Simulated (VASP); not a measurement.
# TaTi (an interface model) in VASP: notebook, part 2 of 2

VASP 6.6.1.

### Step 3. Single point, PBEsol

The input, INCAR:

```
  PREC = Accurate
  ENCUT = 520
  EDIFF = 1E-6
  ISMEAR = 0
  SIGMA = 0.1
  LREAL = False
  LASPH = True
  NELM = 100
  ALGO = Normal
  ISIF = 2
  LWAVE = False
  LCHARG = False
  GGA = PS
  NBANDS = 56
```

The input, KPOINTS:

```
Automatic mesh
0
Gamma
  12 12 2
```

The input, POSCAR:

```
TaTi
1.0
    2.8679136055      0.0000000000      0.0000000000
   -1.4339568027      2.4836860382      0.0000000000
   14.3282684395      8.2724296406     19.2102360765
Ti Ta
4 4
Direct
    0.4932847961      0.2466423981      0.0260277905
    0.3479550428      0.1739775214      0.1479233072
    0.2026252894      0.1013126447      0.2698188240
    0.0572955360      0.0286477680      0.3917143407
    0.0572955360      0.0286477680      0.5167143407
    0.2026252894      0.1013126447      0.6448188240
    0.3479550428      0.1739775214      0.7729233072
    0.4932847961      0.2466423981      0.9010277905
```

Potentials or basis: VASP PAW PBE potentials, release 64 (Ti_sv, Ta_pv).

The run is started by

```bash
$ cat potpaw_PBE.64/Ti_sv/POTCAR potpaw_PBE.64/Ta_pv/POTCAR > POTCAR
$ mpirun -np 1 vasp_std > vasp.out
```

OUTCAR:

```text
PREC = Accurate
   ENCUT = 520
   EDIFF = 1E-6
   ISMEAR = 0
   LREAL = False
   LASPH = True
   NELM = 100
   ISIF = 2
   GGA = PS

 ion  position               nearest neighbor table
   1  0.493  0.247  0.026-   8 2.83   8 2.83   2 2.87   2 2.87   2 2.87   8 3.17
   2  0.348  0.174  0.148-   1 2.87   1 2.87   1 2.87   3 2.87   3 2.87   3 2.87
   3  0.203  0.101  0.270-   4 2.87   4 2.87   4 2.87   2 2.87   2 2.87   2 2.87
   4  0.057  0.029  0.392-   5 2.83   5 2.83   3 2.87   3 2.87   3 2.87   5 3.17
   5  0.057  0.029  0.517-   4 2.83   4 2.83   6 2.85   6 2.85   4 3.17   6 3.49
   6  0.203  0.101  0.645-   7 2.85   7 2.85   5 2.85   5 2.85   7 3.49   5 3.49
   7  0.348  0.174  0.773-   6 2.85   6 2.85   8 2.85   8 2.85   6 3.49   8 3.49
   8  0.493  0.247  0.901-   1 2.83   1 2.83   7 2.85   7 2.85   1 3.17   7 3.49

  LATTYP: Found a base centered monoclinic cell.
 ALAT       =     4.9673720765
 B/A-ratio  =     0.5773502692
 C/A-ratio  =     3.8813977609
 COS(beta)  =    -0.0852029823

  Lattice vectors:

 A1 = (  -2.8679136055,   0.0000000000,   0.0000000000)
 A2 = (  -1.4339568028,  -2.4836860382,   0.0000000000)
 A3 = (   1.4226572146,   0.8213715260,  19.2102360765)

Analysis of symmetry for initial positions (statically):
=====================================================================
 Subroutine PRICEL returns:
 Original cell was already a primitive cell.

 Routine SETGRP: Setting up the symmetry group for a
 base centered monoclinic supercell.

 Subroutine GETGRP returns: Found  4 space group operations
 (whereof  2 operations were pure point group operations)
 out of a pool of  4 trial point group operations.

The static configuration has the point symmetry C_1h.
 The point group associated with its full space group is C_2h.

Analysis of symmetry for dynamics (positions and initial velocities):
=====================================================================
 Subroutine PRICEL returns:
 Original cell was already a primitive cell.

 Routine SETGRP: Setting up the symmetry group for a
 base centered monoclinic supercell.

 Subroutine GETGRP returns: Found  4 space group operations
 (whereof  2 operations were pure point group operations)
 out of a pool of  4 trial point group operations.

The dynamic configuration has the point symmetry C_1h.
 The point group associated with its full space group is C_2h.

 Subroutine INISYM returns: Found  4 space group operations
 (whereof  2 operations are pure point group operations),
 and found     1 'primitive' translations

----------------------------------------------------------------------------------------

                                     Primitive cell

  volume of cell :     136.8345

  direct lattice vectors                    reciprocal lattice vectors
     2.867913606  0.000000000  0.000000000     0.348685539  0.201313690 -0.346763741
    -1.433956803  2.483686038  0.000000000     0.000000000  0.402627379 -0.173381871
    14.328268440  8.272429641 19.210236076     0.000000000  0.000000000  0.052055581

  length of vectors
     2.867913606  2.867913605 25.352821120     0.531369832  0.438372079  0.052055581

  position of ions in fractional coordinates (direct lattice)
     0.493284796  0.246642398  0.026027791
     0.347955043  0.173977521  0.147923307
     0.202625289  0.101312645  0.269818824
[... 68 lines left out ...]
  0.250000  0.250000  0.000000      4.000000
 [... further k-points ...]
   k-points           NKPTS =     86   k-points in BZ     NKDIM =     86   number of bands    NBANDS=     56
   number of dos      NEDOS =    301   number of ions     NIONS =      8
   total plane-waves  NPLWV = 110592
   dimension x,y,z NGX =    24 NGY =   24 NGZ =  192
   dimension x,y,z NGXF=    48 NGYF=   48 NGZF=  384
   ions per type =               4   4
   NGX,Y,Z   is equivalent  to a cutoff of  13.91, 13.91, 12.59 a.u.
   NGXF,Y,Z  is equivalent  to a cutoff of  27.82, 27.82, 25.18 a.u.
 SYSTEM =  unknown system
   PREC   = accura    normal or accurate (medium, high low for compatibility)
   ISTART =      0    job   : 0-new  1-cont  2-samecut
   ICHARG =      2    charge: 1-file 2-atom 10-const
   ISPIN  =      1    spin polarized calculation?
   LNONCOLLINEAR =      F non collinear calculations
   LSORBIT =      F    spin-orbit coupling
   LASPH  =      T    aspherical Exc in radial PAW
   ENCUT  =  520.0 eV  38.22 Ry    6.18 a.u.   5.33  5.33 47.14*2*pi/ulx,y,z
   NELM   =    100;   NELMIN=  2; NELMDL= -5     # of ELM steps
   EDIFF  = 0.1E-05   stopping-criterion for ELM
   LREAL  =      F    real-space projection
   EDIFFG = 0.1E-04   stopping-criterion for IOM
   NSW    =      0    number of steps for IOM
   IBRION =     -1    ionic relax: 0-MD 1-quasi-New 2-CG
   NFREE  =      0    steps in history (QN), initial steepest desc. (CG)
   ISIF   =      2    stress and relaxation
   ISYM   =      2    0-nonsym 1-usesym 2-fastsym
   POTIM  = 0.5000    time-step for ionic-motion
   TEBEG  =    0.0;   TEEND  =   0.0 temperature during run
   PSTRESS=    0.0 pullay stress
   NELECT =      92.0000    total number of electrons
   NUPDOWN=      -1.0000    fix difference up-down
   EMIN   =  10.00;   EMAX   =-10.00  energy-range for DOS
   EFERMI =   0.00;   METHOD = LEGACY
   ISMEAR =     0;   SIGMA  =   0.10  broadening in eV -4-tet -1-fermi 0-gaus
   EFERMI_NEDOS =   21; number of points for ismear=-14 and -15
   IALGO  =     38    algorithm
   IMIX   =      4    mixing-type and parameters
     AMIX     =   0.40;   BMIX     =  1.00
     AMIX_MAG =   1.60;   BMIX_MAG =  1.00
  volume/ion in A,a.u.               =      17.10       115.43
  Fermi-wavevector in a.u.,A,eV,Ry     =   1.434186  2.710219 27.985699  2.056891
  Thomas-Fermi vector in A             =   2.553623
   LORBIT       =      0    0 simple, 1 ext, 2 COOP (PROOUT), +10 PAW based schemes
   GGA     = PS    functional components
   LHFCALC =     F    Hartree Fock is set to
   AEXX    =    0.0000 exact exchange contribution
   IVDW    =     0    specifies the selected vdW correction
   LEPSILON=     F    determine dielectric tensor
   LRPA    =     F    only Hartree local field effects (RPA)
 non-spin polarized calculation
 Gauss-broadening in eV      SIGMA  =   0.10
  energy-cutoff  :      520.00
  volume of cell :      136.83
 maximum number of plane-waves:      3729
 NGX is ok and might be reduce to    24
   NGX = 11   NGY = 11   NGZ = 95

 number of electron      92.0000000 magnetization

 Free energy of the ion-electron system (eV)
  ---------------------------------------------------
  ext. energy  EPLUGINS =         0.00000000
  ---------------------------------------------------
  free energy    TOTEN  =       -82.76190059 eV

  energy without entropy =      -82.71079581  energy(sigma->0) =      -82.73634820

 E-fermi :   7.1364     XC(G=0): -12.3590

 val. band max:        7.1364099208   @ k =   0.2500   0.5000  -0.0000
 cond. band min:       7.1382955866   @ k =   0.2500   0.3333  -0.0000
 fundamental gap:      0.0018856658
 Fermi energy:         7.1364358103

 k-point     1 :       0.0000    0.0000    0.0000
  band No.  band energies     occupation
      1     -49.2481      2.00000
      2     -49.2000      2.00000
      3     -49.1513      2.00000
      4     -49.1257      2.00000
      5     -27.2902      2.00000
      6     -26.9900      2.00000
[... 1405 lines left out ...]
     55       8.9970      0.00000
     56       9.1818      0.00000

 [... further k-points ...]

------------------------ aborting loop because EDIFF is reached ----------------------------------------

  FORCE on cell =-STRESS in cart. coord.  units (eV):
  Direction    XX          YY          ZZ          XY          YZ          ZX
  --------------------------------------------------------------------------------------
  -------------------------------------------------------------------------------------
  Total        1.2194256      5.3662268      0.0676282     -3.5912352      0.2131594      0.3692043
  in kB       14.2780999     62.8324716      0.7918497    -42.0493194      2.4958561      4.3229660
  external PRESSURE =      25.9674737 kB  Pullay stress =       0.0000000 kB

 VOLUME and BASIS-vectors are now :
 -----------------------------------------------------------------------------
  energy-cutoff  :      520.00
  volume of cell :      136.83
      direct lattice vectors                 reciprocal lattice vectors
     2.867913606  0.000000000  0.000000000     0.348685539  0.201313690 -0.346763741
    -1.433956803  2.483686038  0.000000000     0.000000000  0.402627379 -0.173381871
    14.328268440  8.272429641 19.210236076     0.000000000  0.000000000  0.052055581

 POSITION                                       TOTAL-FORCE (eV/Angst)
 -----------------------------------------------------------------------------------
      1.43396      0.82790      0.50000         0.126546      0.073061      0.253521
      2.86791      1.65579      2.84164        -0.006025     -0.003479     -0.085839
      4.30187      2.48369      5.18328         0.006025      0.003479      0.085839
      5.73583      3.31158      7.52492        -0.126546     -0.073061     -0.253521
      7.52686      4.34564      9.92620         0.128055      0.073933      0.220599
      9.67497      5.58585     12.38712        -0.015012     -0.008667     -0.036182
     11.82308      6.82606     14.84804         0.015012      0.008667      0.036182
     13.97119      8.06627     17.30896        -0.128055     -0.073933     -0.220599
 -----------------------------------------------------------------------------------
    total drift:                                0.000007      0.000004      0.000014

  FREE ENERGIE OF THE ION-ELECTRON SYSTEM (eV)
  ---------------------------------------------------
  free  energy   TOTEN  =       -82.7619005918 eV

  energy  without entropy=      -82.7107958083  energy(sigma->0) =      -82.73634820
```

Wall time 15 min (1 thread of Intel Xeon Platinum 8488C (Sapphire Rapids), shared host); peak memory 0.66 GiB.

What came out:

- Free energy: -82.7619 eV
- Pressure: 2.6 GPa
- Largest force: 0.293 eV/Å
- Band gap on the k mesh: zero (band 46 reaches 7.89 eV, above the bottom of band 47 at 6.55 eV)

Forces in eV/Å, atoms in the order of the input:
```
Ti   0.127  0.073  0.254
Ti  -0.006 -0.003 -0.086
Ti   0.006  0.003  0.086
Ti  -0.127 -0.073 -0.254
Ta   0.128  0.074  0.221
Ta  -0.015 -0.009 -0.036
Ta   0.015  0.009  0.036
Ta  -0.128 -0.074 -0.221
```

Caveat: the PAW data sets were made with another functional, which shifts forces and pressure a little; spin-orbit coupling is left out, which moves the levels of the heavy elements.
